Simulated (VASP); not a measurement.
# MnS: structure and properties in VASP, part 2 of 2

Aim: relax MnS, then compute properties on the relaxed cell. The start is a computed cell from the Materials Project.

VASP 6.6.1, plane waves and PAW; the level of theory is named at each step.

Still holding for the runs below: The magnetic order is the lowest of the few collinear ones that converged above; longer or canted patterns were not tried.

So far, gap on the k-mesh (eV): step 2 (magnetic order: ferromagnetic) 0.633; step 3 (magnetic order: antiferromagnetic within the cell) 2.30; step 4 (magnetic order: antiferromagnetic, q = (0, 0, 1/2)) 1.65; step 8 (relaxing cell and atoms (PBEsol + U)) 2.30; step 9 (second relaxation) 2.52. The relaxed cell has a = 3.682, c = 8.965 Å (conventional setting).

## Step 11: Band structure (PBEsol + U)

The mesh alone shows little of the dispersion and can miss band extrema, so KPOINTS_OPT adds a path through the symmetry points after the self-consistent cycle.

Contents of INCAR:

```
SYSTEM = MnS
PREC = Accurate
ENCUT = 400
EDIFF = 1E-06
NELM = 100
ISMEAR = 0
SIGMA = 0.05
LREAL = .FALSE.
ALGO = Normal
GGA = PS
NBANDS = 35
ISPIN = 2
MAGMOM = 4.546 -4.546 0 0
LDAU = .TRUE.
LDAUTYPE = 2
LDAUL = 2 -1
LDAUU = 5 0
LDAUJ = 0 0
LDAUPRINT = 1
LASPH = .TRUE.
LMAXMIX = 4
LORBIT = 11
LWAVE = .FALSE.
LCHARG = .FALSE.
KPAR = 8
```

Contents of POSCAR:

```
MnS
1.0
   -3.6823230985      0.0000000000      0.0000000000
    1.8411615493     -3.1889853484      0.0000000000
    1.8411615493      1.0629951162      5.9764151560
Mn S
2 2
Direct
    0.0000000000      0.0000000000      0.0000000000
    0.0000000000      0.5000000000      0.5000000000
    0.4999991000      0.7499995500      0.2499986500
    0.5000009000      0.2500004500      0.7500013500
```

Contents of KPOINTS:

```
Automatic mesh
0
Gamma
7 7 7
0 0 0
```

Contents of KPOINTS_OPT:

```
Line mode
16
Line-mode
Reciprocal
  0.00000000   0.00000000   0.00000000 GAMMA
  0.00000000  -0.50000000   0.00000000 L

  0.00000000  -0.50000000   0.00000000 L
 -0.37551461  -0.31224269   0.18775731 B1

 -0.31224269  -0.31224269  -0.18775731 B
  0.00000000   0.00000000  -0.50000000 Z

  0.00000000   0.00000000  -0.50000000 Z
  0.00000000   0.00000000   0.00000000 GAMMA

  0.00000000   0.00000000   0.00000000 GAMMA
 -0.34387865  -0.34387865   0.34387865 X

 -0.34387865  -0.31224269   0.00000000 Q
 -0.50000000   0.00000000   0.00000000 F

 -0.50000000   0.00000000   0.00000000 F
 -0.46836404   0.00000000  -0.18775731 P1

 -0.46836404   0.00000000  -0.18775731 P1
  0.00000000   0.00000000  -0.50000000 Z

  0.00000000  -0.50000000   0.00000000 L
  0.00000000  -0.46836404  -0.34387865 P
```

The projector-augmented-wave data sets are Mn_pv and S (PBE family, release 64).

Run with:

```console
$ mpirun -np 8 vasp_std
```

Wall time 33 s (8 MPI ranks of Intel Xeon 6975P-C (Granite Rapids), shared host); peak memory 2.6 GiB; 3.3 min of CPU time.

The cell is typed on its shortest vectors, so the axes of tensors and the coordinates of k-points follow the printed cell and not the standard setting.

Numbers from this step:

```yaml
bands: 35
fermi_energy: 5.946 eV
pressure: 0.01811 GPa
least_gap_on_mesh_and_path: 2.300 eV
least_direct_gap_on_mesh_and_path: 2.822 eV
valence_top_at_k: 0, 0, -0.5
conduction_bottom_at_k: -0.5, 0, 0
least_direct_gap_at_k: -0.5, 0, 0
```

Both spin channels agree. The electronic bands at the labelled points (eV, zero at the valence-band top; v1 is the highest filled band, c1 the lowest empty one):

| point | v4 | v3 | v2 | v1 | c1 | c2 | c3 | c4 |
| --- | --- | --- | --- | --- | --- | --- | --- | --- |
| Γ | -0.86 | -0.69 | -0.69 | -0.63 | 3.10 | 3.63 | 3.63 | 3.70 |
| 0.47 of the way | -2.34 | -1.48 | -0.75 | -0.67 | 3.14 | 3.49 | 4.12 | 4.28 |
| L | -3.13 | -2.21 | -1.43 | -0.84 | 2.69 | 4.04 | 4.14 | 4.33 |
| 0.47 of the way | -3.10 | -2.65 | -1.49 | -1.26 | 3.34 | 3.45 | 4.21 | 4.45 |
| B1 | -2.98 | -2.94 | -1.39 | -1.06 | 3.16 | 3.61 | 4.15 | 4.34 |
| jump to B | -2.98 | -2.94 | -1.39 | -1.06 | 3.16 | 3.61 | 4.15 | 4.34 |
| 0.47 of the way | -2.10 | -1.95 | -1.45 | -0.76 | 3.22 | 3.48 | 4.12 | 4.20 |
| Z | -1.48 | -1.48 | 0.00 | 0.00 | 3.08 | 3.51 | 3.51 | 4.33 |
| 0.47 of the way | -1.31 | -1.31 | -0.21 | -0.21 | 3.23 | 3.58 | 3.58 | 4.10 |
| Γ | -0.86 | -0.69 | -0.69 | -0.63 | 3.10 | 3.63 | 3.63 | 3.70 |
| 0.53 of the way | -3.09 | -1.79 | -1.74 | -0.38 | 3.17 | 3.75 | 3.80 | 4.43 |
| X | -3.27 | -2.77 | -1.44 | -1.08 | 3.11 | 3.74 | 4.15 | 4.28 |
| jump to Q | -3.27 | -2.77 | -1.44 | -1.08 | 3.11 | 3.74 | 4.15 | 4.28 |
| 0.53 of the way | -2.84 | -2.30 | -1.07 | -0.71 | 2.56 | 3.36 | 3.96 | 4.38 |
| F | -2.34 | -2.29 | -0.74 | -0.52 | 2.30 | 2.56 | 3.91 | 4.49 |
| 0.47 of the way | -2.33 | -2.31 | -0.75 | -0.60 | 2.38 | 2.57 | 3.98 | 4.48 |
| P1 | -2.36 | -2.29 | -0.84 | -0.78 | 2.60 | 2.64 | 4.17 | 4.46 |
| 0.47 of the way | -2.20 | -1.73 | -1.28 | -0.64 | 2.99 | 3.43 | 4.16 | 4.21 |
| Z | -1.48 | -1.48 | 0.00 | 0.00 | 3.08 | 3.51 | 3.51 | 4.33 |
| jump to L | -3.13 | -2.21 | -1.43 | -0.84 | 2.69 | 4.04 | 4.14 | 4.33 |
| 0.47 of the way | -2.82 | -2.24 | -1.27 | -0.82 | 2.66 | 3.53 | 4.25 | 4.45 |
| P | -2.36 | -2.29 | -0.84 | -0.78 | 2.60 | 2.64 | 4.17 | 4.46 |

Of the projections kept (Mn, S), the largest for each band there; the rest of the weight can lie on other orbitals:

| point | v4 | v3 | v2 | v1 | c1 | c2 | c3 | c4 |
| --- | --- | --- | --- | --- | --- | --- | --- | --- |
| Γ | S 0.57 | S 0.95 | S 0.95 | S 0.95 | S 0.54 | Mn 1.00 | Mn 1.00 | Mn 0.98 |
| L | S 0.77 | S 0.80 | Mn 0.55 | S 0.64 | Mn 0.94 | Mn 0.78 | Mn 0.98 | Mn 0.99 |
| B1 | Mn 0.55 | Mn 0.56 | S 0.55 | S 0.58 | Mn 0.98 | Mn 0.96 | Mn 0.93 | Mn 0.97 |
| B | Mn 0.55 | Mn 0.56 | S 0.55 | S 0.58 | Mn 0.98 | Mn 0.96 | Mn 0.93 | Mn 0.97 |
| Z | S 0.79 | S 0.79 | S 0.74 | S 0.74 | Mn 0.88 | Mn 1.00 | Mn 1.00 | Mn 0.89 |
| Γ | S 0.57 | S 0.95 | S 0.95 | S 0.95 | S 0.54 | Mn 1.00 | Mn 1.00 | Mn 0.98 |

The path lowers the gap by 0.22 eV against the mesh alone, so a band edge lies off the mesh.

## Step 12: Total and projected DOS (PBEsol + U)

A density of states needs more k-points than a total energy; ISMEAR = -5 takes tetrahedra, and LORBIT projects the states on the PAW spheres. The mesh is finer than in the run before.

INCAR: that of step 11 with these lines changed.

```diff
@@ -5,3 +5,3 @@
 NELM = 100
-ISMEAR = 0
+ISMEAR = -5
 SIGMA = 0.05
@@ -25 +25,2 @@
 KPAR = 8
+NEDOS = 2001
```

POSCAR is that of step 11.

Contents of KPOINTS:

```
Automatic mesh
0
Gamma
11 11 11
0 0 0
```

Run with:

```console
$ mpirun -np 8 vasp_std
```

Run time: 34 s. Hardware: 8 MPI ranks; peak memory 3.5 GiB; 3.3 min of CPU time.

This step gave:

```
irreducible k-points           : 146
Fermi energy                   : 5.749 eV
pressure                       : 0.01223 GPa
valence top at k               : 0, 0, 0.4545
conduction bottom at k         : 0.4545, 0, 0.09091
least direct gap at k          : 0.4545, 0, 0
gap on the k-mesh              : 2.396 eV
least direct gap on the k-mesh : 2.930 eV
```

The density of states has structure finer than the step of the table below, so its rows give means over 1 eV, whole bins alone (the curve runs from -12.0 to 6.17 eV). Peaks (eV: height): total -5.0: 14.2, -4.6: 9.11, -3.9: 9.06, 4.4: 9.33; Mn d -5.0: 9.88, -4.4: 7.07, 4.4: 6.70, 4.7: 5.70; S p -5.0: 1.44, -2.3: 1.37, -1.4: 1.47, -0.9: 1.82; Mn s -5.6: 0.239, -3.9: 0.378, 3.2: 0.541, 3.5: 0.448; Mn p -2.4: 0.139, 4.4: 0.181, 4.7: 0.179, 5.5: 0.310.

States under -12.0 eV and over 6.2 eV are left out; both spin channels agree and are summed. The density of states by energy, zero at the valence-band top; means over each step; values in states/eV/cell:

| energy (eV) | total | Mn d | S p | Mn s | Mn p | S s |
| --- | --- | --- | --- | --- | --- | --- |
| -7 | 0 | 0 | 0 | 0 | 0 | 0 |
| -6 | 1.22 | 0.456 | 0.218 | 0.0655 | 0.00808 | 0.00444 |
| -5 | 7.11 | 4.53 | 0.780 | 0.0794 | 0.0646 | 0.0351 |
| -4 | 4.52 | 2.89 | 0.485 | 0.108 | 0.0409 | 0.0371 |
| -3 | 2.49 | 0.620 | 0.736 | 0.0693 | 0.0776 | 0.0342 |
| -2 | 2.58 | 0.369 | 1.01 | 0.0389 | 0.0901 | 0.0197 |
| -1 | 3.62 | 0.808 | 1.43 | 0.0228 | 0.0746 | 0.0325 |
| 0 | 0.471 | 0.0904 | 0.215 | 8.7e-4 | 0.00676 | 0.00254 |
| 1 | 0 | 0 | 0 | 0 | 0 | 0 |
| 2 | 0.0199 | 0.00492 | 2.4e-4 | 0.00438 | 1.3e-4 | 4.3e-4 |
| 3 | 2.76 | 1.28 | 0.0708 | 0.254 | 0.0323 | 0.0470 |
| 4 | 5.46 | 3.54 | 0.184 | 0.165 | 0.0987 | 0.0812 |
| 5 | 3.95 | 2.26 | 0.206 | 0.142 | 0.176 | 0.115 |

The gap on this mesh is 2.40 eV, over the 2.30 eV of the band run, since this mesh misses a band edge. In the top eV of the valence band the largest shares in the PAW spheres are S p 42 % and Mn d 22 %; in the lowest eV of the conduction band, Mn d 45 % and Mn s 10 %. The rest lies in smaller channels or between the spheres.

## Step 13: Optical spectrum (PBEsol + U)

LOPTICS sums transitions from filled to empty bands. NBANDS is raised for it.

INCAR: that of step 12 with these lines changed.

```diff
@@ -5,3 +5,3 @@
 NELM = 100
-ISMEAR = -5
+ISMEAR = 0
 SIGMA = 0.05
@@ -10,3 +10,3 @@
 GGA = PS
-NBANDS = 35
+NBANDS = 51
 ISPIN = 2
@@ -25,2 +25,4 @@
 KPAR = 8
-NEDOS = 2001
+LOPTICS = .TRUE.
+NEDOS = 1500
+CSHIFT = 0.1
```

POSCAR is that of step 12.

KPOINTS is that of step 12.

Run with:

```console
$ mpirun -np 8 vasp_std
```

Wall time 47 s (8 MPI ranks); peak memory 8.2 GiB; 4.7 min of CPU time.

These are independent-particle spectra without excitons or local fields, and fine structure depends on the mesh and on CSHIFT.

This step gave:

```yaml
bands: 51
fermi_energy: 5.990 eV
pressure: -0.001404 GPa
gap_on_the_k_mesh: 2.395 eV
least_direct_gap_on_the_k_mesh: 2.929 eV
```

Table of imaginary dielectric function by photon energy; read off at these points:

| photon energy (eV) | xx | zz |
| --- | --- | --- |
| 0.00 | 0 | 0 |
| 0.50 | 0.0248 | 0.0219 |
| 1.00 | 0.0536 | 0.0468 |
| 1.50 | 0.0927 | 0.0785 |
| 2.00 | 0.156 | 0.125 |
| 2.50 | 0.293 | 0.205 |
| 3.00 | 0.985 | 0.412 |
| 3.50 | 6.38 | 1.23 |
| 4.00 | 7.26 | 6.80 |
| 4.50 | 9.49 | 15.7 |
| 4.77 | 15.1 | 17.6 |
| 4.90 | 15.5 | 16.8 |
| 5.00 | 15.0 | 16.1 |
| 5.50 | 15.3 | 13.3 |
| 6.00 | 10.4 | 11.6 |
| 6.50 | 7.84 | 8.89 |
| 7.00 | 6.46 | 7.06 |
| 7.50 | 5.69 | 5.50 |
| 8.00 | 5.15 | 3.84 |
| 8.50 | 4.19 | 3.59 |
| 9.00 | 3.78 | 3.49 |
| 9.50 | 3.87 | 2.94 |
| 10.00 | 4.46 | 3.77 |
| 10.50 | 3.61 | 3.66 |
| 11.00 | 2.97 | 3.00 |
| 11.50 | 2.19 | 2.44 |
| 12.00 | 1.93 | 1.94 |
| 12.50 | 1.62 | 1.77 |
| 13.00 | 1.43 | 1.42 |
| 13.50 | 1.21 | 1.38 |
| 14.00 | 1.10 | 1.18 |
| 14.50 | 0.852 | 0.863 |
| 15.00 | 0.702 | 0.677 |
| 15.50 | 0.575 | 0.624 |
| 16.00 | 0.495 | 0.577 |
| 16.50 | 0.514 | 0.521 |
| 17.00 | 0.500 | 0.503 |
| 17.50 | 0.510 | 0.496 |
| 18.00 | 0.506 | 0.527 |
| 18.50 | 0.461 | 0.440 |
| 19.00 | 0.405 | 0.438 |
| 19.50 | 0.371 | 0.373 |
| 20.00 | 0.349 | 0.329 |
| 20.50 | 0.292 | 0.270 |
| 21.00 | 0.265 | 0.262 |
| 21.50 | 0.286 | 0.319 |
| 22.00 | 0.294 | 0.307 |
| 22.50 | 0.263 | 0.238 |
| 23.00 | 0.221 | 0.218 |
| 23.50 | 0.225 | 0.230 |
| 24.00 | 0.215 | 0.229 |
| 24.50 | 0.212 | 0.189 |

Real dielectric function against photon energy:

| photon energy (eV) | xx | zz |
| --- | --- | --- |
| 0 | 7.73 | 7.57 |
| 1 | 7.98 | 7.80 |
| 2 | 8.94 | 8.60 |
| 3 | 12.4 | 10.8 |
| 4 | 11.1 | 15.9 |
| 5 | 6.60 | 5.38 |
| 6 | -1.62 | -0.764 |
| 7 | -1.35 | -2.63 |
| 8 | -1.60 | -2.02 |
| 9 | -0.664 | -1.12 |
| 10 | -1.56 | -0.571 |
| 11 | -2.13 | -1.72 |
| 12 | -1.45 | -1.54 |
| 13 | -1.24 | -1.17 |
| 14 | -0.954 | -1.09 |
| 15 | -0.726 | -0.704 |
| 16 | -0.387 | -0.450 |
| 17 | -0.197 | -0.209 |
| 18 | -0.0857 | -0.0849 |
| 19 | -0.0131 | -0.0279 |
| 20 | 0.0855 | 0.0663 |
| 21 | 0.209 | 0.246 |
| 22 | 0.262 | 0.227 |
| 23 | 0.315 | 0.315 |
| 24 | 0.379 | 0.366 |

## Step 14: Independent-particle dielectric function (PBEsol + U)

LOPTICS sums transitions from filled to empty bands.

INCAR is that of step 13.

POSCAR is that of step 13.

Contents of KPOINTS:

```
Automatic mesh
0
Gamma
10 10 10
0 0 0
```

Run with:

```console
$ mpirun -np 8 vasp_std
```

Run time: 40 s. Hardware: 8 MPI ranks; peak memory 6.8 GiB; 4 min of CPU time.

Numbers from this step:

```
irreducible k-points           : 116
pressure                       : -9.53e-4 GPa
valence top at k               : 0, 0, 0.5
conduction bottom at k         : 0.5, 0, 0
least direct gap at k          : 0.5, 0, 0
gap on the k-mesh              : 2.300 eV
least direct gap on the k-mesh : 2.822 eV
```

Imaginary dielectric function against photon energy; read off at these points:

| photon energy (eV) | xx | zz |
| --- | --- | --- |
| 0.0 | 0 | 0 |
| 1.0 | 0.0539 | 0.0468 |
| 2.0 | 0.158 | 0.125 |
| 3.0 | 1.04 | 0.410 |
| 4.0 | 6.81 | 6.74 |
| 4.6 | 11.7 | 17.2 |
| 4.8 | 15.5 | 17.0 |
| 5.0 | 14.8 | 16.0 |
| 5.5 | 15.3 | 14.0 |
| 6.0 | 10.4 | 11.6 |
| 7.0 | 5.98 | 7.21 |
| 8.0 | 5.47 | 4.31 |
| 9.0 | 3.74 | 3.32 |
| 10.0 | 4.42 | 3.57 |
| 11.0 | 2.94 | 3.01 |
| 12.0 | 1.94 | 2.19 |
| 13.0 | 1.46 | 1.48 |
| 14.0 | 1.04 | 1.15 |
| 15.0 | 0.650 | 0.715 |
| 16.0 | 0.505 | 0.601 |
| 17.0 | 0.541 | 0.514 |
| 18.0 | 0.494 | 0.531 |
| 19.0 | 0.428 | 0.433 |
| 20.0 | 0.347 | 0.355 |
| 21.0 | 0.263 | 0.273 |
| 22.0 | 0.282 | 0.287 |
| 23.0 | 0.231 | 0.216 |
| 24.0 | 0.221 | 0.211 |

Table of real dielectric function by photon energy:

| photon energy (eV) | xx | zz |
| --- | --- | --- |
| 0 | 7.73 | 7.57 |
| 1 | 7.99 | 7.80 |
| 2 | 8.96 | 8.60 |
| 3 | 12.4 | 10.8 |
| 4 | 11.3 | 16.3 |
| 5 | 6.14 | 4.31 |
| 6 | -2.18 | -0.806 |
| 7 | -1.03 | -2.21 |
| 8 | -1.73 | -2.09 |
| 9 | -0.756 | -1.09 |
| 10 | -1.41 | -0.352 |
| 11 | -2.27 | -1.86 |
| 12 | -1.49 | -1.45 |
| 13 | -1.21 | -1.14 |
| 14 | -0.917 | -1.01 |
| 15 | -0.780 | -0.689 |
| 16 | -0.423 | -0.416 |
| 17 | -0.191 | -0.232 |
| 18 | -0.0592 | -0.0998 |
| 19 | -0.00865 | -0.0388 |
| 20 | 0.0951 | 0.0976 |
| 21 | 0.238 | 0.247 |
| 22 | 0.253 | 0.275 |
| 23 | 0.320 | 0.308 |
| 24 | 0.383 | 0.377 |

The imaginary dielectric function (xx) has its highest peak at 4.83 eV. It passes 3 % of its top at 2.76 eV.

## Step 15: What came out

| Quantity | Value |
| --- | --- |
| relaxed volume | 17.55 Å³/atom |
| relaxed conventional cell a, b, c | 3.682, 3.682, 8.965 Å; angles 90.0, 90.0, 120.0° |
| space group after relaxing, within 0.02 Å | R-3m (No. 166) |
| moment of the cell (11×11×11 mesh) | 0 μB |
| largest site moment (11×11×11 mesh) | 4.55 μB on Mn1 |
| band gap | 2.30 eV, indirect (least direct gap of that run 2.82 eV) |
| gap among the points of the DOS mesh alone, an upper bound | 2.40 eV |
| strongest peak of ε2, mean over directions | 4.83 eV |
| ε1 at zero frequency, no local fields, mean | 7.68 |

In words: With PBEsol + U, MnS relaxes to 17.55 Å³/atom in space group R-3m, has an indirect gap of 2.30 eV and keeps moments of up to 4.55 μB (11×11×11 mesh). Band structure (PBEsol + U): The path shows an indirect gap of 2.30 eV (valence top at Z, conduction bottom at F). The least direct gap is 2.82 eV. Semilocal functionals usually underestimate gaps. Only a few collinear orders were tried, on the cell as listed. No search among competing phases was made, and a listed structure need not be the one stable at ambient conditions. All values are for a static lattice at zero temperature.

[Lines on the potential files, build, host, timing and source positions are cut from VASP's logs without a mark.]

[Logs are printed without paths, hosts, clocks, repeated set-up lines and the standing remarks that a program may print on its own settings, such as how far it seeks lower states.]

[Hosts, paths, dates, database ids (printed as entryN), source tags and the programs' standing remarks are cut or masked in the printed files.]

[A measured line is paired with the nearest computed mode of its activity, which favours agreement.]

[In band tables of VASP the shares of atoms and orbitals are scaled to a sum of 1 inside the atoms' spheres.]
